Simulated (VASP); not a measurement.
# Li16Te8O23 (a cell with a defect) (V_O1) in VASP: notebook

Runs on Li16Te8O23 (a cell with a defect) (V_O1). Level: PBEsol. Tasks: single point.

Everything below comes from runs of VASP 6.6.1. Logs are shortened: lines on timing, memory, paths and dates and some standing lists are left out, and cuts for length are marked.

**1. The cell of the first run**

The cell holds a defect, 47 atoms: a = 10.792 Å, b = 10.792 Å, c = 12.982 Å, α = 92.29°, β = 92.29°, γ = 123.51°.

**2. Single point, PBEsol**

Input file INCAR:

```
SYSTEM = Li16Te8O23
PREC = Accurate
ENCUT = 520
EDIFF = 1E-6
ISMEAR = -1
SIGMA = 0.01
LREAL = Auto
LASPH = .TRUE.
NELM = 80
ALGO = Normal
ISIF = 2
LWAVE = .FALSE.
LCHARG = .FALSE.
GGA = PS
NBANDS = 146
```

Input file KPOINTS:

```
Automatic mesh
0
G
  1 1 1
  0 0 0
```

Input file POSCAR:

```
Li16Te8O23
1.0
    5.1067502700     -9.5069718900     -0.0055815400
    5.1067502700      9.5069718900     -0.0055815400
   -1.0816704800      0.0000000000     12.9371178000
Li Te O
16 8 23
Direct
    0.1662531407      0.0130900938      0.0775000412
    0.0128819468      0.1663785467      0.0775463083
    0.4793931993      0.3224792730      0.9323542300
    0.3223175037      0.4795544227      0.9323480716
    0.1839805170      0.5247526284      0.0718775708
    0.0233772049      0.6823857609      0.0702167973
    0.4767821946      0.8217236162      0.9291258857
    0.3174571964      0.9773682260      0.9327428877
    0.6822119081      0.0235091833      0.0701531380
    0.5245558687      0.1840646205      0.0718034366
    0.9772305790      0.3176745212      0.9328591792
    0.8215652857      0.4770002038      0.9292063784
    0.6918939894      0.5333268445      0.0666553222
    0.5331865300      0.6920970393      0.0665913930
    0.9731721504      0.8168717192      0.9322780459
    0.8166973296      0.9733185749      0.9322835049
    0.3732648505      0.3733900444      0.1667856619
    0.1342100425      0.1344364010      0.8366788354
    0.3659805508      0.8671115719      0.1675493612
    0.1354665816      0.6331047391      0.8329303775
    0.8668871284      0.3661113896      0.1675882786
    0.6330489667      0.1357363862      0.8328980953
    0.8328645706      0.8329987896      0.1583282333
    0.6347247118      0.6348879456      0.8306473470
    0.3168928832      0.3170491325      0.8648579950
    0.1938700306      0.1940426873      0.1347137073
    0.5021444456      0.3512866037      0.0867397267
    0.1612919099      0.0112533467      0.9183301241
    0.3512417538      0.5023197413      0.0867450175
    0.0110844628      0.1615202489      0.9183980327
    0.3158070874      0.8172209981      0.8603877876
    0.1844293053      0.6845774057      0.1401750667
    0.4868083504      0.8390462943      0.0832262317
    0.1645016008      0.5127838826      0.9172286942
    0.3365438644      0.9901772330      0.0869242245
    0.0122280364      0.6610513144      0.9136149512
    0.8171255397      0.3160914671      0.8604692426
    0.6844041290      0.1845355688      0.1401087540
    0.9900522100      0.3367530368      0.0870276542
    0.6608961006      0.0124180957      0.9135670087
    0.8388780920      0.4869797487      0.0832683358
    0.5125820125      0.1646292380      0.9171307679
    0.8167313323      0.8168898208      0.8539442091
    0.9793874609      0.8264002284      0.0792300100
    0.6660681829      0.5160890218      0.9149634273
    0.8262239810      0.9795064853      0.0792413741
    0.5159062713      0.6662845737      0.9148995751
```

Potentials or basis: VASP PAW PBE potentials, release 64 (Li_sv, Te, O).

Started as:

```
$ cat potpaw_PBE.64/Li_sv/POTCAR potpaw_PBE.64/Te/POTCAR potpaw_PBE.64/O/POTCAR > POTCAR
$ mpirun -np 1 vasp_gam > vasp.out
```

OUTCAR:

```text
SYSTEM = Li16Te8O23
   PREC = Accurate
   ENCUT = 520
   EDIFF = 1E-6
   ISMEAR = -1
   LREAL = Auto
   LASPH = .TRUE.
   NELM = 80
   ISIF = 2
   GGA = PS

 ion  position               nearest neighbor table
   1  0.166  0.013  0.078-  44 1.91  26 1.92  35 1.98  28 2.06
   2  0.013  0.166  0.078-  46 1.91  26 1.92  39 1.99  30 2.06
   3  0.479  0.322  0.932-  25 1.90  42 1.93  45 1.98  27 2.00  10 2.59
   4  0.322  0.480  0.932-  25 1.90  34 1.93  47 1.98  29 2.00   5 2.59
   5  0.184  0.525  0.072-  32 1.91  29 1.95  39 1.98  34 2.00   4 2.59
   6  0.023  0.682  0.070-  44 1.86  32 1.92  41 1.96  36 2.03  15 2.57
   7  0.477  0.822  0.929-  31 1.90  40 1.94  47 1.95  33 1.99  14 2.56
   8  0.317  0.977  0.933-  28 1.92  31 1.92  42 1.98  35 2.00
   9  0.682  0.024  0.070-  46 1.86  38 1.92  33 1.96  40 2.03  16 2.57
  10  0.525  0.184  0.072-  38 1.91  27 1.95  35 1.98  42 2.00   3 2.59
  11  0.977  0.318  0.933-  30 1.92  37 1.92  34 1.98  39 2.00
  12  0.822  0.477  0.929-  37 1.90  36 1.94  45 1.95  41 1.99  13 2.56
  13  0.692  0.533  0.067-  41 1.92  27 1.94  45 1.96  12 2.56  23 2.88
  14  0.533  0.692  0.067-  33 1.92  29 1.94  47 1.96   7 2.56  23 2.88
  15  0.973  0.817  0.932-  44 1.90  43 1.94  36 1.96  28 1.98   6 2.57
  16  0.817  0.973  0.932-  46 1.90  43 1.94  40 1.96  30 1.98   9 2.57
  17  0.373  0.373  0.167-  26 1.84  29 1.88  27 1.88
  18  0.134  0.134  0.837-  28 1.87  30 1.87  25 1.87
  19  0.366  0.867  0.168-  32 1.86  35 1.87  33 1.87
  20  0.135  0.633  0.833-  31 1.87  36 1.87  34 1.88
  21  0.867  0.366  0.168-  38 1.86  39 1.87  41 1.87
  22  0.633  0.136  0.833-  37 1.87  40 1.87  42 1.88
  23  0.833  0.833  0.158-  46 1.95  44 1.95  13 2.88  14 2.88
  24  0.635  0.635  0.831-  43 1.86  47 1.88  45 1.88
  25  0.317  0.317  0.865-  18 1.87   3 1.90   4 1.90
  26  0.194  0.194  0.135-  17 1.84   2 1.92   1 1.92
  27  0.502  0.351  0.087-  17 1.88  13 1.94  10 1.95   3 2.00
  28  0.161  0.011  0.918-  18 1.87   8 1.92  15 1.98   1 2.06
  29  0.351  0.502  0.087-  17 1.88  14 1.94   5 1.95   4 2.00
  30  0.011  0.162  0.918-  18 1.87  11 1.92  16 1.98   2 2.06
  31  0.316  0.817  0.860-  20 1.87   7 1.90   8 1.92
  32  0.184  0.685  0.140-  19 1.86   5 1.91   6 1.92
  33  0.487  0.839  0.083-  19 1.87  14 1.92   9 1.96   7 1.99
  34  0.165  0.513  0.917-  20 1.88   4 1.93  11 1.98   5 2.00
  35  0.337  0.990  0.087-  19 1.87  10 1.98   1 1.98   8 2.00
  36  0.012  0.661  0.914-  20 1.87  12 1.94  15 1.96   6 2.03
  37  0.817  0.316  0.860-  22 1.87  12 1.90  11 1.92
  38  0.684  0.185  0.140-  21 1.86  10 1.91   9 1.92
  39  0.990  0.337  0.087-  21 1.87   5 1.98   2 1.99  11 2.00
  40  0.661  0.012  0.914-  22 1.87   7 1.94  16 1.96   9 2.03
  41  0.839  0.487  0.083-  21 1.87  13 1.92   6 1.96  12 1.99
  42  0.513  0.165  0.917-  22 1.88   3 1.93   8 1.98  10 2.00
  43  0.817  0.817  0.854-  24 1.86  15 1.94  16 1.94
  44  0.979  0.826  0.079-   6 1.86  15 1.90   1 1.91  23 1.95
  45  0.666  0.516  0.915-  24 1.88  12 1.95  13 1.96   3 1.98
  46  0.826  0.980  0.079-   9 1.86  16 1.90   2 1.91  23 1.95
  47  0.516  0.666  0.915-  24 1.88   7 1.95  14 1.96   4 1.98

  LATTYP: Found a base centered monoclinic cell.
 ALAT       =    10.2135066405
 B/A-ratio  =     1.8616469788
 C/A-ratio  =     1.2710872630
 COS(beta)  =    -0.0844082538

  Lattice vectors:

 A1 = (   5.1067502700,  -9.5069718900,  -0.0055815400)
 A2 = (   5.1067502700,   9.5069718900,  -0.0055815400)
 A3 = (  -1.0816704800,   0.0000000000,  12.9371178000)

Analysis of symmetry for initial positions (statically):
=====================================================================
 Subroutine PRICEL returns:
 Original cell was already a primitive cell.

 Routine SETGRP: Setting up the symmetry group for a
 base centered monoclinic supercell.

 Subroutine GETGRP returns: Found  1 space group operations
 (whereof  1 operations were pure point group operations)
 out of a pool of  4 trial point group operations.

The static configuration has the point symmetry C_1 .

Analysis of symmetry for dynamics (positions and initial velocities):
=====================================================================
 Subroutine PRICEL returns:
 Original cell was already a primitive cell.

 Routine SETGRP: Setting up the symmetry group for a
 base centered monoclinic supercell.

 Subroutine GETGRP returns: Found  1 space group operations
 (whereof  1 operations were pure point group operations)
 out of a pool of  4 trial point group operations.

The dynamic configuration has the point symmetry C_1 .

 Subroutine INISYM returns: Found  1 space group operations
 (whereof  1 operations are pure point group operations),
 and found     1 'primitive' translations

----------------------------------------------------------------------------------------

                                     Primitive cell

  volume of cell :    1256.0724

  direct lattice vectors                    reciprocal lattice vectors
     5.106750270 -9.506971890 -0.005581540     0.097918572 -0.052592982  0.008186957
     5.106750270  9.506971890 -0.005581540     0.097918572  0.052592982  0.008186957
    -1.081670480  0.000000000 12.937117800     0.000084491  0.000000000  0.077304034

  length of vectors
    10.791730352 10.791730352 12.982258201     0.111449966  0.111449966  0.077304080

  position of ions in fractional coordinates (direct lattice)
     0.166253141  0.013090094  0.077500041
     0.012881947  0.166378547  0.077546308
     0.479393199  0.322479273  0.932354230
     0.322317504  0.479554423  0.932348072
     0.183980517  0.524752628  0.071877571
     0.023377205  0.682385761  0.070216797
[... 39 lines left out ...]
     0.826223981  0.979506485  0.079241374
     0.515906271  0.666284574  0.914899575

  ion indices of the primitive-cell ions
   primitive index   ion index
                 1           1
                 2           2
                 3           3
                 4           4
                 5           5
                 6           6
[... 39 lines left out ...]
                46          46
                47          47

----------------------------------------------------------------------------------------

 KPOINTS: Automatic mesh

Automatic generation of k-mesh.
 Grid dimensions read from file:
 generate k-points for:    1    1    1

 Generating k-lattice:

  Cartesian coordinates                     Fractional coordinates (reciprocal lattice)
     0.097918572 -0.052592982  0.008186957     1.000000000 -0.000000000  0.000000000
     0.097918572  0.052592982  0.008186957    -0.000000000  1.000000000  0.000000000
     0.000084491  0.000000000  0.077304034     0.000000000  0.000000000  1.000000000

  Length of vectors
     0.111449966  0.111449966  0.077304080

  Shift w.r.t. Gamma in fractional coordinates (k-lattice)
     0.000000000  0.000000000  0.000000000

 Subroutine IBZKPT returns following result:
 ===========================================

 Found      1 irreducible k-points:

 Following reciprocal coordinates:
            Coordinates               Weight
  0.000000  0.000000  0.000000      1.000000
   k-points           NKPTS =      1   k-points in BZ     NKDIM =      1   number of bands    NBANDS=    146
   number of dos      NEDOS =    301   number of ions     NIONS =     47
   total plane-waves  NPLWV = 627200
   dimension x,y,z NGX =    80 NGY =   80 NGZ =   98
   dimension x,y,z NGXF=   160 NGYF=  160 NGZF=  196
   ions per type =              16   8  23
   NGX,Y,Z   is equivalent  to a cutoff of  12.32, 12.32, 12.55 a.u.
   NGXF,Y,Z  is equivalent  to a cutoff of  24.65, 24.65, 25.10 a.u.
 SYSTEM =  Li16Te8O23
   PREC   = accura    normal or accurate (medium, high low for compatibility)
   ISTART =      0    job   : 0-new  1-cont  2-samecut
   ICHARG =      2    charge: 1-file 2-atom 10-const
   ISPIN  =      1    spin polarized calculation?
   LNONCOLLINEAR =      F non collinear calculations
   LSORBIT =      F    spin-orbit coupling
   LASPH  =      T    aspherical Exc in radial PAW
   ENCUT  =  520.0 eV  38.22 Ry    6.18 a.u.  20.07 20.07 24.14*2*pi/ulx,y,z
   NELM   =     80;   NELMIN=  2; NELMDL= -5     # of ELM steps
   EDIFF  = 0.1E-05   stopping-criterion for ELM
   LREAL  =      T    real-space projection
   EDIFFG = 0.1E-04   stopping-criterion for IOM
   NSW    =      0    number of steps for IOM
   IBRION =     -1    ionic relax: 0-MD 1-quasi-New 2-CG
   NFREE  =      0    steps in history (QN), initial steepest desc. (CG)
   ISIF   =      2    stress and relaxation
   ISYM   =      2    0-nonsym 1-usesym 2-fastsym
   POTIM  = 0.5000    time-step for ionic-motion
   TEBEG  =    0.0;   TEEND  =   0.0 temperature during run
   PSTRESS=    0.0 pullay stress
   NELECT =     234.0000    total number of electrons
   NUPDOWN=      -1.0000    fix difference up-down
   EMIN   =  10.00;   EMAX   =-10.00  energy-range for DOS
   EFERMI =   0.00;   METHOD = LEGACY
   ISMEAR =    -1;   SIGMA  =   0.01  broadening in eV -4-tet -1-fermi 0-gaus
   EFERMI_NEDOS =   21; number of points for ismear=-14 and -15
   IALGO  =     38    algorithm
   IMIX   =      4    mixing-type and parameters
     AMIX     =   0.40;   BMIX     =  1.00
     AMIX_MAG =   1.60;   BMIX_MAG =  1.00
  volume/ion in A,a.u.               =      26.72       180.35
  Fermi-wavevector in a.u.,A,eV,Ry     =   0.934993  1.766881 11.894386  0.874213
  Thomas-Fermi vector in A             =   2.061855
   LORBIT       =      0    0 simple, 1 ext, 2 COOP (PROOUT), +10 PAW based schemes
   GGA     = PS    functional components
   LHFCALC =     F    Hartree Fock is set to
   AEXX    =    0.0000 exact exchange contribution
   IVDW    =     0    specifies the selected vdW correction
   LEPSILON=     F    determine dielectric tensor
   LRPA    =     F    only Hartree local field effects (RPA)
 non-spin polarized calculation
  energy-cutoff  :      520.00
  volume of cell :     1256.07
 maximum number of plane-waves:     16883
   NGX = 41   NGY = 41   NGZ = 49

 number of electron     233.9999994 magnetization

 Free energy of the ion-electron system (eV)
  ---------------------------------------------------
  ext. energy  EPLUGINS =         0.00000000
  ---------------------------------------------------
  free energy    TOTEN  =      -256.24985229 eV

  energy without entropy =     -256.24985229  energy(sigma->0) =     -256.24985229

 E-fermi :  -0.1422     XC(G=0):  -5.4339

 val. band max:       -0.4998155666   @ k =   0.0000   0.0000   0.0000
 cond. band min:       1.7249236160   @ k =   0.0000   0.0000   0.0000
 fundamental gap:      2.2247391826
 Fermi energy:        -0.1421552828

 k-point     1 :       0.0000    0.0000    0.0000
  band No.  band energies     occupation
      1     -44.2176      2.00000
      2     -44.2136      2.00000
      3     -43.4582      2.00000
      4     -43.4579      2.00000
      5     -43.4275      2.00000
      6     -43.4199      2.00000
[... 121 lines left out ...]
    128       3.1310      0.00000
    129       3.1642      0.00000
 [bands above 129 left out]

------------------------ aborting loop because EDIFF is reached ----------------------------------------

  FORCE on cell =-STRESS in cart. coord.  units (eV):
  Direction    XX          YY          ZZ          XY          YZ          ZX
  --------------------------------------------------------------------------------------
  -------------------------------------------------------------------------------------
  Total        1.0681684      1.2901543      1.4189736      0.0028400      0.0052633      0.4874434
  in kB        1.3624973      1.6456503      1.8099652      0.0036225      0.0067136      0.6217562
  external PRESSURE =       1.6060376 kB  Pullay stress =       0.0000000 kB

 VOLUME and BASIS-vectors are now :
 -----------------------------------------------------------------------------
  energy-cutoff  :      520.00
  volume of cell :     1256.07
      direct lattice vectors                 reciprocal lattice vectors
     5.106750270 -9.506971890 -0.005581540     0.097918572 -0.052592982  0.008186957
     5.106750270  9.506971890 -0.005581540     0.097918572  0.052592982  0.008186957
    -1.081670480  0.000000000 12.937117800     0.000084491  0.000000000  0.077304034

 POSITION                                       TOTAL-FORCE (eV/Angst)
 -----------------------------------------------------------------------------------
      0.83203     -1.45612      1.00163         0.246941     -0.048934     -0.088517
      0.83156      1.45929      1.00223         0.247368      0.049991     -0.087893
      3.08646     -1.49178     12.05750        -0.016042     -0.016629     -0.069395
      3.08647      1.49485     12.05742        -0.014438      0.014397     -0.068528
      3.54158      3.23971      0.92593        -0.017309      0.022636     -0.038497
      3.52820      6.26518      0.90446        -0.049915     -0.262976     -0.067716
[... 39 lines left out ...]
      9.13570      1.45725      1.01508        -0.368864     -0.565410      0.539738
      5.04753      1.42964     11.82957         0.033810      0.031417      0.220268
 -----------------------------------------------------------------------------------
    total drift:                                0.003642      0.006519     -0.000820

  FREE ENERGIE OF THE ION-ELECTRON SYSTEM (eV)
  ---------------------------------------------------
  free  energy   TOTEN  =      -256.2498522859 eV

  energy  without entropy=     -256.2498522859  energy(sigma->0) =     -256.24985229
```

It took 6.7 min on 1 thread of Intel Xeon Platinum 8559C (Emerald Rapids), shared host; peak memory 1.1 GiB.

Results:

- Free energy: -256.2499 eV
- Largest force: 0.975 eV/Å
- Band gap on the k mesh: 2.22 eV

Forces on the atoms (eV/Å):
```
Li   0.247 -0.049 -0.089
Li   0.247  0.050 -0.088
Li  -0.016 -0.017 -0.069
Li  -0.014  0.014 -0.069
Li  -0.017  0.023 -0.038
Li  -0.050 -0.263 -0.068
Li  -0.008  0.022 -0.053
Li   0.013 -0.019 -0.049
Li  -0.051  0.262 -0.068
Li  -0.016 -0.024 -0.039
Li   0.014  0.021 -0.050
Li  -0.009 -0.020 -0.054
Li  -0.215 -0.263 -0.203
Li  -0.214  0.262 -0.203
Li   0.034 -0.048 -0.316
Li   0.035  0.047 -0.315
Te   0.061 -0.002  0.254
Te   0.007 -0.001 -0.344
Te   0.069  0.018  0.294
Te  -0.024 -0.043 -0.293
Te   0.068 -0.020  0.297
Te  -0.025  0.049 -0.296
Te   0.855  0.001 -0.468
Te  -0.139 -0.002 -0.397
O    0.088  0.002  0.076
O   -0.356 -0.001 -0.053
O    0.079  0.024  0.015
O   -0.096 -0.081  0.202
O    0.079 -0.020  0.016
O   -0.097  0.079  0.201
O    0.098  0.001  0.062
O   -0.110  0.044 -0.033
O    0.083 -0.220 -0.047
O   -0.019 -0.086  0.128
O   -0.041  0.122 -0.039
O   -0.034  0.186  0.202
O    0.097 -0.005  0.062
O   -0.110 -0.043 -0.033
O   -0.040 -0.124 -0.039
O   -0.033 -0.185  0.202
O    0.083  0.220 -0.046
O   -0.017  0.086  0.129
O    0.164  0.001  0.198
O   -0.368  0.567  0.542
O    0.034 -0.030  0.219
O   -0.369 -0.565  0.540
O    0.034  0.031  0.220
```

Caveat: the k points lie up to 0.70 Å⁻¹ apart; the cutoff is under 1.25 times the usual one of these potentials, so pressure, stress and relaxed cells hold a basis-set (Pulay) error; the PAW data sets were made with another functional, which shifts forces and pressure a little; spin-orbit coupling is left out, which moves the levels of the heavy elements.

(Continued in part 2 of 2.)
